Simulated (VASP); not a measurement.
# K2LiAlH6 (Fm-3m) in VASP: single point with LDA

Aim: the single point of K2LiAlH6 with LDA.

All numbers are computed with VASP 6.6.1; they aren't measurements. Logs are shortened: lines on timing, memory, paths and dates and some standing lists are left out, and cuts for length are marked.

## 1. The crystal as given

Symmetry: Fm-3m, No. 225, cubic system. Conventional cell: a = 7.761 Å, b = 7.761 Å, c = 7.761 Å, α = 90.00°, β = 90.00°, γ = 90.00°. K (site symmetry -43m) is surrounded by 12 H at 2.75 Å. Around Li (site symmetry m-3m) lie 6 H at 2.11 Å. Al (site symmetry m-3m) is surrounded by 6 H at 1.77 Å. Around H (site symmetry 4mm) lie 1 Al at 1.77 Å.

The cell comes from a database or a generator and needn't be the stable form of this composition.

## 2. Single point, LDA

INCAR reads:

```
ALGO = Normal
EDIFF = 1E-6
ENCUT = 520
ISIF = 2
ISMEAR = 0
LASPH = True
LCHARG = False
LREAL = False
LUSENCCL = False
LWAVE = False
NBANDS = 26
NELM = 80
PREC = Accurate
SIGMA = 0.01
```

KPOINTS reads:

```
k-points
0
Gamma
  2 2 2
```

POSCAR reads:

```
K2LiAlH6
1.0
    0.0000000000      3.8803495304      3.8803495304
    3.8803495304      0.0000000000      3.8803495304
    3.8803495304      3.8803495304      0.0000000000
K Li Al H
2 1 1 6
Direct
    0.7500000000      0.7500000000      0.7500000000
    0.2500000000      0.2500000000      0.2500000000
    0.5000000000      0.5000000000      0.5000000000
    0.0000000000      0.0000000000      0.0000000000
    0.7721073600      0.2278926400      0.2278926400
    0.7721073600      0.2278926400      0.7721073600
    0.2278926400      0.7721073600      0.7721073600
    0.2278926400      0.7721073600      0.2278926400
    0.2278926400      0.2278926400      0.7721073600
    0.7721073600      0.7721073600      0.2278926400
```

Potentials or basis: VASP PAW LDA potentials, release 64 (K_sv, Li_sv, Al, H).

Launch:

```bash
> cat potpaw_LDA.64/K_sv/POTCAR potpaw_LDA.64/Li_sv/POTCAR potpaw_LDA.64/Al/POTCAR potpaw_LDA.64/H/POTCAR > POTCAR
> mpirun -np 1 vasp_std > vasp.out
```

OUTCAR:

```text
EDIFF = 1E-6
   ENCUT = 520
   ISIF = 2
   ISMEAR = 0
   LASPH = True
   LREAL = False
   NELM = 80
   PREC = Accurate

 ion  position               nearest neighbor table
   1  0.750  0.750  0.750-   4 3.36   4 3.36   4 3.36   4 3.36
   2  0.250  0.250  0.250-   4 3.36   4 3.36   4 3.36   4 3.36
   3  0.500  0.500  0.500-
   4  0.000  0.000  0.000-   5 1.77   6 1.77   7 1.77   8 1.77   9 1.77  10 1.77   1 3.36   1 3.36
                             1 3.36   2 3.36   1 3.36   2 3.36   2 3.36   2 3.36
   5  0.772  0.228  0.228-   4 1.77
   6  0.772  0.228  0.772-   4 1.77
   7  0.228  0.772  0.772-   4 1.77
   8  0.228  0.772  0.228-   4 1.77
   9  0.228  0.228  0.772-   4 1.77
  10  0.772  0.772  0.228-   4 1.77

  LATTYP: Found a face centered cubic cell.
 ALAT       =     7.7606990608

  Lattice vectors:

 A1 = (   0.0000000000,   3.8803495304,   3.8803495304)
 A2 = (   3.8803495304,   0.0000000000,   3.8803495304)
 A3 = (   3.8803495304,   3.8803495304,   0.0000000000)

Analysis of symmetry for initial positions (statically):
=====================================================================
 Subroutine PRICEL returns:
 Original cell was already a primitive cell.

 Routine SETGRP: Setting up the symmetry group for a
 face centered cubic supercell.

 Subroutine GETGRP returns: Found 48 space group operations
 (whereof 48 operations were pure point group operations)
 out of a pool of 48 trial point group operations.

The static configuration has the point symmetry O_h .

Analysis of symmetry for dynamics (positions and initial velocities):
=====================================================================
 Subroutine PRICEL returns:
 Original cell was already a primitive cell.

 Routine SETGRP: Setting up the symmetry group for a
 face centered cubic supercell.

 Subroutine GETGRP returns: Found 48 space group operations
 (whereof 48 operations were pure point group operations)
 out of a pool of 48 trial point group operations.

The dynamic configuration has the point symmetry O_h .

 Subroutine INISYM returns: Found 48 space group operations
 (whereof 48 operations are pure point group operations),
 and found     1 'primitive' translations

----------------------------------------------------------------------------------------

                                     Primitive cell

  volume of cell :     116.8537

  direct lattice vectors                    reciprocal lattice vectors
     0.000000000  3.880349530  3.880349530    -0.128854372  0.128854372  0.128854372
     3.880349530  0.000000000  3.880349530     0.128854372 -0.128854372  0.128854372
     3.880349530  3.880349530  0.000000000     0.128854372  0.128854372 -0.128854372

  length of vectors
     5.487642933  5.487642933  5.487642933     0.223182318  0.223182318  0.223182318

  position of ions in fractional coordinates (direct lattice)
     0.750000000  0.750000000  0.750000000
     0.250000000  0.250000000  0.250000000
     0.500000000  0.500000000  0.500000000
     0.000000000  0.000000000  0.000000000
     0.772107360  0.227892640  0.227892640
     0.772107360  0.227892640  0.772107360
     0.227892640  0.772107360  0.772107360
     0.227892640  0.772107360  0.227892640
     0.227892640  0.227892640  0.772107360
     0.772107360  0.772107360  0.227892640

  ion indices of the primitive-cell ions
   primitive index   ion index
                 1           1
                 2           2
                 3           3
                 4           4
                 5           5
                 6           6
                 7           7
                 8           8
                 9           9
                10          10

----------------------------------------------------------------------------------------

 KPOINTS: k-points

Automatic generation of k-mesh.
 Grid dimensions read from file:
 generate k-points for:    2    2    2

 Generating k-lattice:

  Cartesian coordinates                     Fractional coordinates (reciprocal lattice)
    -0.064427186  0.064427186  0.064427186     0.500000000  0.000000000  0.000000000
     0.064427186 -0.064427186  0.064427186     0.000000000  0.500000000  0.000000000
     0.064427186  0.064427186 -0.064427186     0.000000000  0.000000000  0.500000000

  Length of vectors
     0.111591159  0.111591159  0.111591159

  Shift w.r.t. Gamma in fractional coordinates (k-lattice)
     0.000000000  0.000000000  0.000000000

 Subroutine IBZKPT returns following result:
 ===========================================

 Found      3 irreducible k-points:

 Following reciprocal coordinates:
            Coordinates               Weight
  0.000000  0.000000  0.000000      1.000000
  0.500000  0.000000  0.000000      4.000000
  0.500000  0.500000  0.000000      3.000000
   k-points           NKPTS =      3   k-points in BZ     NKDIM =      3   number of bands    NBANDS=     26
   number of dos      NEDOS =    301   number of ions     NIONS =     10
   total plane-waves  NPLWV =  74088
   dimension x,y,z NGX =    42 NGY =   42 NGZ =   42
   dimension x,y,z NGXF=    84 NGYF=   84 NGZF=   84
   ions per type =               2   1   1   6
   NGX,Y,Z   is equivalent  to a cutoff of  12.72, 12.72, 12.72 a.u.
   NGXF,Y,Z  is equivalent  to a cutoff of  25.45, 25.45, 25.45 a.u.
 SYSTEM =  unknown system
   PREC   = accura    normal or accurate (medium, high low for compatibility)
   ISTART =      0    job   : 0-new  1-cont  2-samecut
   ICHARG =      2    charge: 1-file 2-atom 10-const
   ISPIN  =      1    spin polarized calculation?
   LNONCOLLINEAR =      F non collinear calculations
   LSORBIT =      F    spin-orbit coupling
   LASPH  =      T    aspherical Exc in radial PAW
   ENCUT  =  520.0 eV  38.22 Ry    6.18 a.u.  10.20 10.20 10.20*2*pi/ulx,y,z
   NELM   =     80;   NELMIN=  2; NELMDL= -5     # of ELM steps
   EDIFF  = 0.1E-05   stopping-criterion for ELM
   LREAL  =      F    real-space projection
   EDIFFG = 0.1E-04   stopping-criterion for IOM
   NSW    =      0    number of steps for IOM
   IBRION =     -1    ionic relax: 0-MD 1-quasi-New 2-CG
   NFREE  =      0    steps in history (QN), initial steepest desc. (CG)
   ISIF   =      2    stress and relaxation
   ISYM   =      2    0-nonsym 1-usesym 2-fastsym
   POTIM  = 0.5000    time-step for ionic-motion
   TEBEG  =    0.0;   TEEND  =   0.0 temperature during run
   PSTRESS=    0.0 pullay stress
   NELECT =      30.0000    total number of electrons
   NUPDOWN=      -1.0000    fix difference up-down
   EMIN   =  10.00;   EMAX   =-10.00  energy-range for DOS
   EFERMI =   0.00;   METHOD = LEGACY
   ISMEAR =     0;   SIGMA  =   0.01  broadening in eV -4-tet -1-fermi 0-gaus
   EFERMI_NEDOS =   21; number of points for ismear=-14 and -15
   IALGO  =     38    algorithm
   IMIX   =      4    mixing-type and parameters
     AMIX     =   0.40;   BMIX     =  1.00
     AMIX_MAG =   1.60;   BMIX_MAG =  1.00
  volume/ion in A,a.u.               =      11.69        78.86
  Fermi-wavevector in a.u.,A,eV,Ry     =   1.040482  1.966225 14.729694  1.082602
  Thomas-Fermi vector in A             =   2.175059
   LORBIT       =      0    0 simple, 1 ext, 2 COOP (PROOUT), +10 PAW based schemes
   GGA     = CA    functional components
   LHFCALC =     F    Hartree Fock is set to
   AEXX    =    0.0000 exact exchange contribution
   IVDW    =     0    specifies the selected vdW correction
   LEPSILON=     F    determine dielectric tensor
   LRPA    =     F    only Hartree local field effects (RPA)
 non-spin polarized calculation
 Gauss-broadening in eV      SIGMA  =   0.01
  energy-cutoff  :      520.00
  volume of cell :      116.85
 maximum number of plane-waves:      3143
 NGX is ok and might be reduce to    42
   NGX = 21   NGY = 21   NGZ = 21

 number of electron      30.0000005 magnetization

 Free energy of the ion-electron system (eV)
  ---------------------------------------------------
  ext. energy  EPLUGINS =         0.00000000
  ---------------------------------------------------
  free energy    TOTEN  =       -32.59217152 eV

  energy without entropy =      -32.59217152  energy(sigma->0) =      -32.59217152

 E-fermi :   0.5340     XC(G=0):  -8.9542

 val. band max:        0.4539932671   @ k =   0.5000   0.5000   0.0000
 cond. band min:       2.5837031653   @ k =   0.0000   0.0000   0.0000
 fundamental gap:      2.1297098983
 Fermi energy:         0.5339748991

 k-point     1 :       0.0000    0.0000    0.0000
  band No.  band energies     occupation
      1     -44.0758      2.00000
      2     -28.4096      2.00000
      3     -28.3513      2.00000
      4     -12.2825      2.00000
      5     -12.2825      2.00000
      6     -12.2825      2.00000
      7     -12.0879      2.00000
      8     -12.0879      2.00000
      9     -12.0879      2.00000
     10      -6.4438      2.00000
     11      -2.4880      2.00000
     12      -2.4880      2.00000
     13      -2.4880      2.00000
     14      -0.1256      2.00000
     15      -0.1256      2.00000
     16       2.5837      0.00000
     17       5.5543      0.00000
     18       5.5543      0.00000
     19       5.5543      0.00000
     20       6.1485      0.00000
     21       6.1485      0.00000
     22       6.1485      0.00000
     23       8.3349      0.00000
     24       8.3349      0.00000
     25       9.4384      0.00000
     26       9.4384      0.00000

 k-point     2 :       0.5000    0.0000    0.0000
  band No.  band energies     occupation
      1     -44.0758      2.00000
      2     -28.3796      2.00000
      3     -28.3795      2.00000
      4     -12.2701      2.00000
      5     -12.2364      2.00000
      6     -12.2019      2.00000
      7     -12.2019      2.00000
      8     -12.1948      2.00000
      9     -12.1948      2.00000
     10      -5.6955      2.00000
     11      -3.3435      2.00000
     12      -1.9576      2.00000
     13      -1.9576      2.00000
     14      -0.7553      2.00000
     15      -0.7553      2.00000
     16       3.3637      0.00000
     17       4.3781      0.00000
     18       6.2570      0.00000
     19       6.2570      0.00000
     20       6.7696      0.00000
     21       6.7696      0.00000
     22       7.5579      0.00000
     23       7.7730      0.00000
     24       8.0906      0.00000
     25       8.0906      0.00000
     26       9.3559      0.00000

 k-point     3 :       0.5000    0.5000    0.0000
  band No.  band energies     occupation
      1     -44.0758      2.00000
      2     -28.3889      2.00000
      3     -28.3695      2.00000
      4     -12.4647      2.00000
      5     -12.3619      2.00000
      6     -12.3619      2.00000
      7     -12.0557      2.00000
      8     -12.0557      2.00000
      9     -12.0276      2.00000
     10      -5.4304      2.00000
     11      -3.1358      2.00000
     12      -2.2180      2.00000
     13      -2.2180      2.00000
     14      -1.7871      2.00000
     15       0.4540      2.00000
     16       3.7748      0.00000
     17       5.1284      0.00000
     18       5.1284      0.00000
     19       5.9015      0.00000
     20       6.7801      0.00000
     21       6.8984      0.00000
     22       6.9948      0.00000
     23       6.9948      0.00000
     24       8.8467      0.00000
     25       8.9795      0.00000
     26      10.0294      0.00000

------------------------ aborting loop because EDIFF is reached ----------------------------------------

  FORCE on cell =-STRESS in cart. coord.  units (eV):
  Direction    XX          YY          ZZ          XY          YZ          ZX
  --------------------------------------------------------------------------------------
  -------------------------------------------------------------------------------------
  Total       -1.0248284     -1.0248284     -1.0248284     -0.0000000     -0.0000000      0.0000000
  in kB      -14.0513866    -14.0513866    -14.0513866     -0.0000000     -0.0000000      0.0000000
  external PRESSURE =     -14.0513866 kB  Pullay stress =       0.0000000 kB

 VOLUME and BASIS-vectors are now :
 -----------------------------------------------------------------------------
  energy-cutoff  :      520.00
  volume of cell :      116.85
      direct lattice vectors                 reciprocal lattice vectors
     0.000000000  3.880349530  3.880349530    -0.128854372  0.128854372  0.128854372
     3.880349530  0.000000000  3.880349530     0.128854372 -0.128854372  0.128854372
     3.880349530  3.880349530  0.000000000     0.128854372  0.128854372 -0.128854372

 POSITION                                       TOTAL-FORCE (eV/Angst)
 -----------------------------------------------------------------------------------
      5.82052      5.82052      5.82052        -0.000000     -0.000000     -0.000000
      1.94017      1.94017      1.94017         0.000000     -0.000000     -0.000000
      3.88035      3.88035      3.88035        -0.000000     -0.000000     -0.000000
      0.00000      0.00000      0.00000        -0.000000     -0.000000     -0.000000
      1.76861      3.88035      3.88035         0.101622     -0.000000     -0.000000
      3.88035      5.99209      3.88035        -0.000000     -0.101622     -0.000000
      5.99209      3.88035      3.88035        -0.101622     -0.000000     -0.000000
      3.88035      1.76861      3.88035        -0.000000      0.101622     -0.000000
      3.88035      3.88035      1.76861        -0.000000     -0.000000      0.101622
      3.88035      3.88035      5.99209        -0.000000     -0.000000     -0.101622
 -----------------------------------------------------------------------------------
    total drift:                               -0.000000     -0.000000      0.000000

  FREE ENERGIE OF THE ION-ELECTRON SYSTEM (eV)
  ---------------------------------------------------
  free  energy   TOTEN  =       -32.5921715193 eV

  energy  without entropy=      -32.5921715193  energy(sigma->0) =      -32.59217152
```

It took 13 s on 1 × NVIDIA H100 80GB with 1 thread of Intel Xeon Platinum 8481C at 2.70GHz (Sapphire Rapids), shared host; peak memory 1.2 GiB.

Results:

```
Free energy            : -32.5922 eV
Largest force          : 0.102 eV/Å
Band gap on the k mesh : 2.13 eV, indirect (least direct gap 2.71 eV)
```

Forces on the atoms (eV/Å):
```
K    0.000  0.000  0.000
K    0.000  0.000  0.000
Li   0.000  0.000  0.000
Al   0.000  0.000  0.000
H    0.102  0.000  0.000
H    0.000 -0.102  0.000
H   -0.102  0.000  0.000
H    0.000  0.102  0.000
H    0.000  0.000  0.102
H    0.000  0.000 -0.102
```

Caveat: the k mesh is coarse (spacing up to 0.70 Å⁻¹), so the values aren't converged; the cutoff is under 1.25 times the usual one of these potentials, so pressure, stress and relaxed cells hold a basis-set (Pulay) error. A k mesh can miss the band edges.
